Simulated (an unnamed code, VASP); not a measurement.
**CsCdCl3 in two plane-wave programs**

Aim: how closely do two programs agree when they are given the same cell, functional and k mesh? Other levels of theory on this material are compared in a session of their own.

Program: the unnamed code. Level of theory: plane waves, with VASP 6.6.1 beside it; single point at PBEsol. Results are calculated unless marked as measured.

The database entry behind the starting cell is an old determination (1928), so it need not match the best structure at ambient conditions.

### Step 1. Starting point

Symmetry: Pm-3m, No. 221, cubic system. Conventional cell: a = 5.200 Å, b = 5.200 Å, c = 5.200 Å, α = 90.00°, β = 90.00°, γ = 90.00°. Cs has 12 Cl at 3.68 Å nearest. Nearest to Cd lie 6 Cl at 2.60 Å. Nearest to Cl lie 2 Cd at 2.60 Å and 4 Cs at 3.68 Å. Farther neighbours and most contacts between anions are not listed.

Structure file:

```xyz
5
Lattice="5.2000 0.0000 0.0000 0.0000 5.2000 0.0000 0.0000 0.0000 5.2000" Properties=species:S:1:pos:R:3 pbc="T T T"
Cs    0.0000    0.0000    0.0000
Cd    2.6000    2.6000    2.6000
Cl    2.6000    2.6000    0.0000
Cl    2.6000    0.0000    2.6000
Cl    0.0000    2.6000    2.6000
```

### Step 2. VASP: single point, PBEsol

With cell and atoms fixed, the geometry can't cause a difference; cores, projectors, grids and the points listed under the comparison can.

Lines of VASP's logs that name or quote its potential files are left out.

File INCAR:

```
SYSTEM = CsCdCl3
PREC = Accurate
ENCUT = 400
EDIFF = 1E-05
NELM = 100
ISMEAR = 0
SIGMA = 0.05
LREAL = .FALSE.
ALGO = Normal
GGA = PS
NBANDS = 27
LORBIT = 11
LWAVE = .FALSE.
LCHARG = .FALSE.
KPAR = 8
```

File POSCAR:

```
CsCdCl3
1.0
    5.2000000000      0.0000000000      0.0000000000
    0.0000000000      5.2000000000      0.0000000000
    0.0000000000      0.0000000000      5.2000000000
Cs Cd Cl
1 1 3
Direct
    0.0000000000      0.0000000000      0.0000000000
    0.5000000000      0.5000000000      0.5000000000
    0.5000000000      0.5000000000      0.0000000000
    0.5000000000      0.0000000000      0.5000000000
    0.0000000000      0.5000000000      0.5000000000
```

File KPOINTS:

```
Automatic mesh
0
Gamma
4 4 4
0 0 0
```

Potentials, in the order of the species: Cs_sv, Cd and Cl (PBE family, release 64).

On the command line:

```
mpirun -np 8 vasp_std
```

Numbers of over 12 decimals in the logs are rounded to 6 here.

Log:

```text
[banner, memory and clock lines left out]
running    8 mpi-ranks, on    1 nodes
 distrk:  each k-point on    1 cores,    8 groups
 distr:  one band on    1 cores,    1 groups

 POSCAR found type information on POSCAR CsCdCl
 POSCAR found :  3 types and       5 ions
|                                                                             |
|           W    W    AA    RRRRR   N    N  II  N    N   GGGG   !!!           |
|           W    W   A  A   R    R  NN   N  II  NN   N  G    G  !!!           |
|           W    W  A    A  R    R  N N  N  II  N N  N  G       !!!           |
|           W WW W  AAAAAA  RRRRR   N  N N  II  N  N N  G  GGG   !            |
|           WW  WW  A    A  R   R   N   NN  II  N   NN  G    G                |
|           W    W  A    A  R    R  N    N  II  N    N   GGGG   !!!           |
|                                                                             |
|     For optimal performance we recommend to set                             |
|       NCORE = 2 up to number-of-cores-per-socket                            |
|     NCORE specifies how many cores store one orbital (NPAR=cpu/NCORE).      |
|     This setting can greatly improve the performance of VASP for DFT.       |
|     The default, NCORE=1 might be grossly inefficient on modern             |
|     multi-core architectures or massively parallel machines. Do your        |
|     Unfortunately you need to use the default for GW and RPA                |
|     calculations (for HF NCORE is supported but not extensively tested      |
|     yet).                                                                   |
|                                                                             |

|                                                                             |
|               ----> ADVICE to this user running VASP <----                  |
|                                                                             |
|     You enforced a specific xc type in the INCAR file but a different       |
|     [... a line on the potential file left out ...]
|     I HOPE YOU KNOW WHAT YOU ARE DOING!                                     |
|                                                                             |

 LDA part: xc-table for (Slater+PW92), standard interpolation
 POSCAR, INCAR and KPOINTS ok, starting setup
 FFT: planning ... GRIDC
 FFT: planning ... GRID_SOFT
 FFT: planning ... GRID
 WAVECAR not read
 entering main loop
       N       E                     dE             d eps       ncg     rms          rms(c)
DAV:   1     0.278197641454E+03    0.27820E+03   -0.17389E+04   540   0.114E+03
DAV:   2     0.372892541636E+01   -0.27447E+03   -0.26733E+03   709   0.270E+02
DAV:   3    -0.162465321714E+02   -0.19975E+02   -0.19928E+02   605   0.781E+01
DAV:   4    -0.164948251208E+02   -0.24829E+00   -0.24817E+00   703   0.967E+00
DAV:   5    -0.164978384388E+02   -0.30133E-02   -0.30131E-02   682   0.103E+00    0.834E+00
DAV:   6    -0.156429350329E+02    0.85490E+00   -0.17891E+00   676   0.147E+01    0.693E+00
DAV:   7    -0.155417691440E+02    0.10117E+00   -0.62947E-01   644   0.618E+00    0.374E+00
DAV:   8    -0.155397466604E+02    0.20225E-02   -0.18183E-01   650   0.377E+00    0.929E-01
DAV:   9    -0.155364236131E+02    0.33230E-02   -0.29954E-02   637   0.187E+00    0.256E-01
DAV:  10    -0.155364767172E+02   -0.53104E-04   -0.34248E-03   652   0.468E-01    0.636E-02
DAV:  11    -0.155365204476E+02   -0.43730E-04   -0.13283E-04   650   0.811E-02    0.365E-02
DAV:  12    -0.155365271173E+02   -0.66697E-05   -0.34158E-05   529   0.377E-02
   1 F= -.15536527E+02 E0= -.15536527E+02  d E =-.119187E-11
```

Parts of OUTCAR (step 2):

```text
ion  position               nearest neighbor table
   1  0.000  0.000  0.000-
   2  0.500  0.500  0.500-   3 2.60   4 2.60   5 2.60   3 2.60   4 2.60   5 2.60
   3  0.500  0.500  0.000-   2 2.60   2 2.60
   4  0.500  0.000  0.500-   2 2.60   2 2.60
   5  0.000  0.500  0.500-   2 2.60   2 2.60

  LATTYP: Found a simple cubic cell.
 ALAT       =     5.2000000000

 Subroutine GETGRP returns: Found 48 space group operations
 (whereof 48 operations were pure point group operations)

The static configuration has the point symmetry O_h .

 Found     10 irreducible k-points:

   k-points           NKPTS =     10   k-points in BZ     NKDIM =     10   number of bands    NBANDS=     27

   dimension x,y,z NGX =    36 NGY =   36 NGZ =   36
   dimension x,y,z NGXF=    72 NGYF=   72 NGZF=   72

   ENCUT  =  400.0 eV  29.40 Ry    5.42 a.u.   8.48  8.48  8.48*2*pi/ulx,y,z

   NELECT =      42.0000    total number of electrons

 k-points in reciprocal lattice and weights: Automatic mesh
   0.00000000  0.00000000  0.00000000       0.016
   0.25000000  0.00000000  0.00000000       0.094
   0.50000000  0.00000000  0.00000000       0.047
   0.25000000  0.25000000  0.00000000       0.188
   0.50000000  0.25000000  0.00000000       0.188
   0.50000000  0.50000000  0.00000000       0.047
   0.25000000  0.25000000  0.25000000       0.125
   0.50000000  0.25000000  0.25000000       0.188
   0.50000000  0.50000000  0.25000000       0.094
   0.50000000  0.50000000  0.50000000       0.016

 average (electrostatic) potential at core
       1 -48.4221       2 -39.6448       3 -93.6988       4 -93.6988       5 -93.6988

 E-fermi :   0.2288

 k-point     1 :       0.0000    0.0000    0.0000
  band No.  band energies     occupation
    ...
     17      -0.9205      2.00000
     18      -0.9205      2.00000
     19      -0.5925      2.00000
     20      -0.5925      2.00000
     21      -0.5925      2.00000
     22       1.6709      0.00000
     23       5.7795      0.00000
     24       6.0532      0.00000
     25       6.0532      0.00000
     26       7.2748      0.00000
    ...

 k-point     2 :       0.2500    0.0000    0.0000
  band No.  band energies     occupation
    ...
     17      -1.0317      2.00000
     18      -0.9595      2.00000
     19      -0.9595      2.00000
     20      -0.6908      2.00000
     21      -0.6908      2.00000
     22       2.8460      0.00000
     23       6.4225      0.00000
     24       6.6309      0.00000
     25       6.7413      0.00000
     26       7.4989      0.00000
    ...

 k-point     3 :       0.5000    0.0000    0.0000
  band No.  band energies     occupation
    ...
     17      -1.1359      2.00000
     18      -0.9190      2.00000
     19      -0.9190      2.00000
     20      -0.8585      2.00000
     21      -0.8585      2.00000
     22       4.3797      0.00000
     23       7.0911      0.00000
     24       7.3652      0.00000
     25       7.8449      0.00000
     26       8.1848      0.00000
    ...

  Total        0.0750765      0.0750765      0.0750765     -0.0000000     -0.0000000      0.0000000
  in kB        0.8554694      0.8554694      0.8554694     -0.0000000     -0.0000000      0.0000000
  external PRESSURE =       0.8554694 kB  Pullay stress =       0.0000000 kB

  energy-cutoff  :      400.00
  volume of cell :      140.61
      direct lattice vectors                 reciprocal lattice vectors
     5.200000000  0.000000000  0.000000000     0.192307692  0.000000000  0.000000000
     0.000000000  5.200000000  0.000000000     0.000000000  0.192307692  0.000000000
     0.000000000  0.000000000  5.200000000     0.000000000  0.000000000  0.192307692

 POSITION                                       TOTAL-FORCE (eV/Angst)
 -----------------------------------------------------------------------------------
      0.00000      0.00000      0.00000         0.000000      0.000000      0.000000
      2.60000      2.60000      2.60000         0.000000      0.000000      0.000000
      2.60000      2.60000      0.00000         0.000000      0.000000      0.000000
      2.60000      0.00000      2.60000         0.000000      0.000000      0.000000
      0.00000      2.60000      2.60000         0.000000      0.000000      0.000000
 -----------------------------------------------------------------------------------
    total drift:                                0.000000      0.000000      0.000000

  FREE ENERGIE OF THE ION-ELECTRON SYSTEM (eV)
  ---------------------------------------------------
  free  energy   TOTEN  =       -15.5365271173 eV

  energy  without entropy=      -15.5365271173  energy(sigma->0) =      -15.53652712

 total charge
# of ion       s       p       d       tot
------------------------------------------
    1        1.850   4.698   0.024   6.572
    2        0.334   0.253   9.612  10.199
    3        1.585   3.511   0.000   5.096
    4        1.585   3.511   0.000   5.096
    5        1.585   3.511   0.000   5.096
--------------------------------------------------
tot          6.940  15.482   9.636  32.059

[... 3 further parts left out ...]
```

The run ends at a pressure of 0.09 GPa.

### Step 3. The unnamed code: single point, PBEsol

The unnamed code runs on its default PAW (the set named soft_2) files.

The same cell, functional, mesh and smearing now go to the unnamed code, which takes its cutoff from its data sets.

File input.yaml:

```yaml
crystal:
  lattice:
    - [5.2, 0.0, 0.0]
    - [0.0, 5.2, 0.0]
    - [0.0, 0.0, 5.2]
  atoms:
    - { symbol: Cs, position: [0.0, 0.0, 0.0] }
    - { symbol: Cd, position: [0.5, 0.5, 0.5] }
    - { symbol: Cl, position: [0.5, 0.5, 0.0] }
    - { symbol: Cl, position: [0.5, 0.0, 0.5] }
    - { symbol: Cl, position: [0.0, 0.5, 0.5] }
hamiltonian:
  xc: pbesol
  pseudopotentials: { kind: paw }
kpoints:
  mp_grid: { grid: [4, 4, 4] }
scf:
  occupations: { method: gaussian, width: 0.05 }
  n_extra_bands: 5
output:
  forces: true
  stress: true
  eigenvalues: true
  write_density: true
  write_potential: true
  elf: true
  volumetric_format: npy
```

On the command line:

```
dft run input.yaml --threads 2 --pin off --max-ram 4608MiB --backend cpu --events-out ev --progress --plain --runs-dir out
```

Log:

```text
scf.n_extra_bands = 5 over 25 filled bands (N_el = 50.0): the run solves 30 bands
Engine: dft, aarch64-unknown-linux-gnu
Pseudopotentials: kind: paw
Pseudopotential: Cs, paw, valence charge 9, recommended cutoff 420 eV (normal), Cs.paw
Pseudopotential: Cd, paw, valence charge 20, recommended cutoff 420 eV (normal), Cd.paw
Pseudopotential: Cl, paw, valence charge 7, recommended cutoff 420 eV (normal), Cl.paw
Functional definition: PBEsol
  exchange = pbesol_x
  correlation = pbesol_c
Crystal: 5 atoms, lattice volume = 140.608 Å³
Basis set: ecut = 420 eV, 2777 PW (Γ), exchange–correlation on 72×72×72 points (8 copies of the dense FFT grid, shifted against one another)
Bands: 30, of which v1, the nominal top of the filled ones, is band 25 counted from 1 (24 counted from 0)
Symmetry: 48 space group operations
Space group: Pm-3m (ITA 221), of the structure as read, at distance tolerance 5.2e-5 Å
k-points: 10 of 64
Non-local potential: Cs, projectors of the file, l = 0: 3, l = 1: 2, l = 2: 2, l = 3: 2
Non-local potential: Cd, projectors of the file, l = 0: 3, l = 1: 2, l = 2: 2, l = 3: 1
Non-local potential: Cl, projectors of the file, l = 0: 2, l = 1: 2, l = 2: 2
PAW form: soft (Blöchl's): semilocal exchange-correlation on the pseudo side does not see the compensation charge
PAW frozen core: Cs, regenerated for the run's functional, and the local potential with it (the file was generated under x = pbe(κ = 0.804, μ = 0.219515), c = pbe(β = 0.066725))
PAW frozen core: Cd, regenerated for the run's functional, and the local potential with it (the file was generated under x = pbe(κ = 0.804, μ = 0.219515), c = pbe(β = 0.066725))
PAW frozen core: Cl, regenerated for the run's functional, and the local potential with it (the file was generated under x = pbe(κ = 0.804, μ = 0.219515), c = pbe(β = 0.066725))
PAW one-centre angular grid: Cs, 194 points (default); XC on 64 Gauss nodes
PAW one-centre angular grid: Cd, 590 points (default); XC on 64 Gauss nodes
PAW one-centre angular grid: Cl, 110 points (default); XC on 64 Gauss nodes
Initial density: superposition of atomic densities (neutral atoms: chi_scale 0, normalization atom), corrected by the library's trained network
Initial wavefunctions: pseudopotential atomic-orbital guess
Functional: x = pbesol(κ = 0.804, μ = 0.123457), c = pbesol(β = 0.046)
SCF iter   1: F=—  HF=-16959.743677 eV  |F-HF|=—  |Δ(HF+E_count)|=         —  Δρ=4.44e-3  dr2=3.52e-2  ethr=1.77e-3  ⟨swp⟩=7.7  Hψ=1377  notcnv=0
preconditioner: auto → Resta (q_TF=auto, 2.296 Å⁻¹)  ε∞=3.6  [insulator: Δε(μ)=1.595 eV  Ē_g=12.577 eV  σ=0.050 eV  W_gap=1.00  n_scr=26 (ndim 8)  ℏωp=20.3 eV  f_vac=0.041  D(μ)=0.00/eV (n_scr^D=0)  ε∞_Penn≈3.6]
SCF iter   2: F=—  HF=-16959.734260 eV  |F-HF|=—  |Δ(HF+E_count)|=   9.42e-3  Δρ=1.71e-3  dr2=5.28e-3  ethr=7.03e-5  ⟨swp⟩=2.4  Hψ=569  notcnv=0  defer=1
SCF iter   3: F=—  HF=-16959.733201 eV  |F-HF|=—  |Δ(HF+E_count)|=   1.06e-3  Δρ=4.41e-4  dr2=1.90e-4  ethr=1.06e-5  ⟨swp⟩=2.0  Hψ=441  notcnv=0  defer=2
SCF iter   4: F=—  HF=-16959.733311 eV  |F-HF|=—  |Δ(HF+E_count)|=   1.10e-4  Δρ=1.42e-4  dr2=2.69e-5  ethr=3.80e-7  ⟨swp⟩=2.3  Hψ=489  notcnv=0  defer=2
SCF iter   5: F=—  HF=-16959.733359 eV  |F-HF|=—  |Δ(HF+E_count)|=   4.74e-5  Δρ=3.18e-5  dr2=1.58e-6  ethr=5.38e-8  ⟨swp⟩=2.0  Hψ=529  notcnv=0  defer=2
SCF iter   6: F=—  HF=-16959.733362 eV  |F-HF|=—  |Δ(HF+E_count)|=   2.98e-6  Δρ=9.07e-6  dr2=1.59e-7  ethr=3.17e-9  ⟨swp⟩=2.0  Hψ=490  notcnv=0  defer=2
SCF iter   7: F=-16959.733362 eV  HF=-16959.733362 eV  |F-HF|=4.39e-9  |Δ(HF+E_count)|=   1.07e-7  Δρ=2.27e-6  dr2=1.34e-8  ethr=2.00e-10  ⟨swp⟩=13.0  Hψ=2029  notcnv=0
SCF 1 converged in 7 iterations: F = -16959.733362 eV  dr2 = 1.34e-8
  greatest PAW one-centre occupation: 1.000 electrons in one spin orbital (limit 2), on the Cd atom at site 1 (counted from 0), in its partial waves of l = 0
SCF converged after 7 iterations
Free energy (F): -16959.733362 eV
Harris-Foulkes:  -16959.733362 eV  (|F-HF|=4.39e-9)
Internal energy: -16959.733362 eV  (E = F + TS)
E sigma→0 (E₀):  -16959.733362 eV
Fermi energy:    4.724034 eV
--- Per-component energies (eV) ---
  E_band       = -620.631689
  E_kinetic    = 1130.302604
  E_local      = -5632.695678  (includes V_loc(G=0)·N_el)
  E_nonlocal   = 156.680481
  E_hartree    = 2496.159589
  E_xc         = -665.910767
  E_vxc        = -711.115907  (∫ρ·V_xc dr)
  E_paw        = -10924.613915  (= ΣΔE_a)
  E_vpaw       = -556.126971  (= ΣTr[D̂ρ^β])
  E_aug_tail   = 0.000289  (compensation charges beyond the density's cutoff)
  E_ewald      = -3520.377381
  E_core_change = 0.721416  (= ΣΔE_core)
  E_smearing   = -0.000000  (= −TS)
  E_closure    = 0.000000  (closes the sum)
  Σ components = -16959.733362   (vs F -16959.733362, Δ=0.00e0)
--- Forces (eV/Å), atoms counted from 1 ---
  atom   1  Cs    -0.00000000     0.00000000    -0.00000000
  atom   2  Cd     0.00000000    -0.00000000     0.00000000
  atom   3  Cl     0.00000000    -0.00000000    -0.00000000
  atom   4  Cl     0.00000000    -0.00000000    -0.00000000
  atom   5  Cl     0.00000000     0.00000000    -0.00000000
  max |Σ_I F_I| component: 1.46e-28 eV/Å
--- Stress (GPa, compression-positive) ---
        0.061380      -0.000000       0.000000
       -0.000000       0.061380       0.000000
        0.000000       0.000000       0.061380
  P = ⅓ Tr σ = 0.0614 GPa (0.614 kbar)
--- Band table (eV; the first three rows and the last of 10) ---
  k-point 0: bands = [... 21 lower, 2.9607, 3.2861, 3.2861, 3.2861, 5.5644, 9.6652, 9.9384, 9.9384, ... 1 higher]
  k-point 1: bands = [... 21 lower, 2.9238, 2.9238, 3.1897, 3.1897, 6.7332, 10.3071, 10.5125, 10.6178, ... 1 higher]
  k-point 2: bands = [... 21 lower, 2.9670, 2.9670, 3.0230, 3.0230, 8.2659, 10.9797, 11.2500, 11.7145, ... 1 higher]
  k-point 9: bands = [... 21 lower, 3.5957, 3.5957, 3.8824, 3.8824, 9.6559, 9.6559, 9.6559, 11.3098, ... 1 higher]
```

Run time: 4 s. Hardware: 2 threads of Arm Neoverse N1, shared host; peak memory 0.4 GiB.

The column dr2 measures how far the density is from self-consistency, as an energy; F and HF (Harris–Foulkes) agree once it is small.

The run ends at a pressure of 0.06 GPa.

### Step 4. Side by side

Known differences besides the potentials themselves: the data sets hold 50 valence electrons in the unnamed code (default PAW (the set named soft_2) files) and 42 in VASP; the cutoff is 420 eV in the unnamed code and 400 eV in VASP; the unnamed code makes its cores anew for this functional, VASP keeps those of its PBE data sets; VASP leaves aspherical gradient terms in its spheres out (LASPH is not set), the unnamed code keeps them. Total energies have different zeros and are not compared.

Both answers:

| quantity | unnamed code | VASP | difference |
| --- | --- | --- | --- |
| pressure (GPa) | 0.06 | 0.09 | -0.02 |
| gap on the k mesh (eV) | 1.682 | 1.673 | +0.009 |

A gap on the mesh is an upper bound, since the band edges may lie between its points. The unnamed code's pressure holds a Pulay correction of 0.01 GPa; VASP's holds none.

### Step 5. What came out

| Quantity | Value |
| --- | --- |
| difference in gap on the k mesh (single point, PBEsol) | 0.0087 eV |

**Reading.** The difference in gap on the k mesh is 0.0087 eV (single point, PBEsol), within the 0.08 eV picked in this series as the mark of a large difference. 8 further runs of this series are not shown here. How closely two codes agree says nothing of how well the functional describes the real material.

[Lines on the potential files, build, host, timing and source positions are cut from VASP's logs without a mark.]

[Logs are printed without paths, hosts, clocks, repeated set-up lines and the standing remarks that a program may print on its own settings, such as how far it seeks lower states.]

[Hosts, paths, dates, database ids (printed as entryN), source tags and the programs' standing remarks are cut or masked in the printed files.]
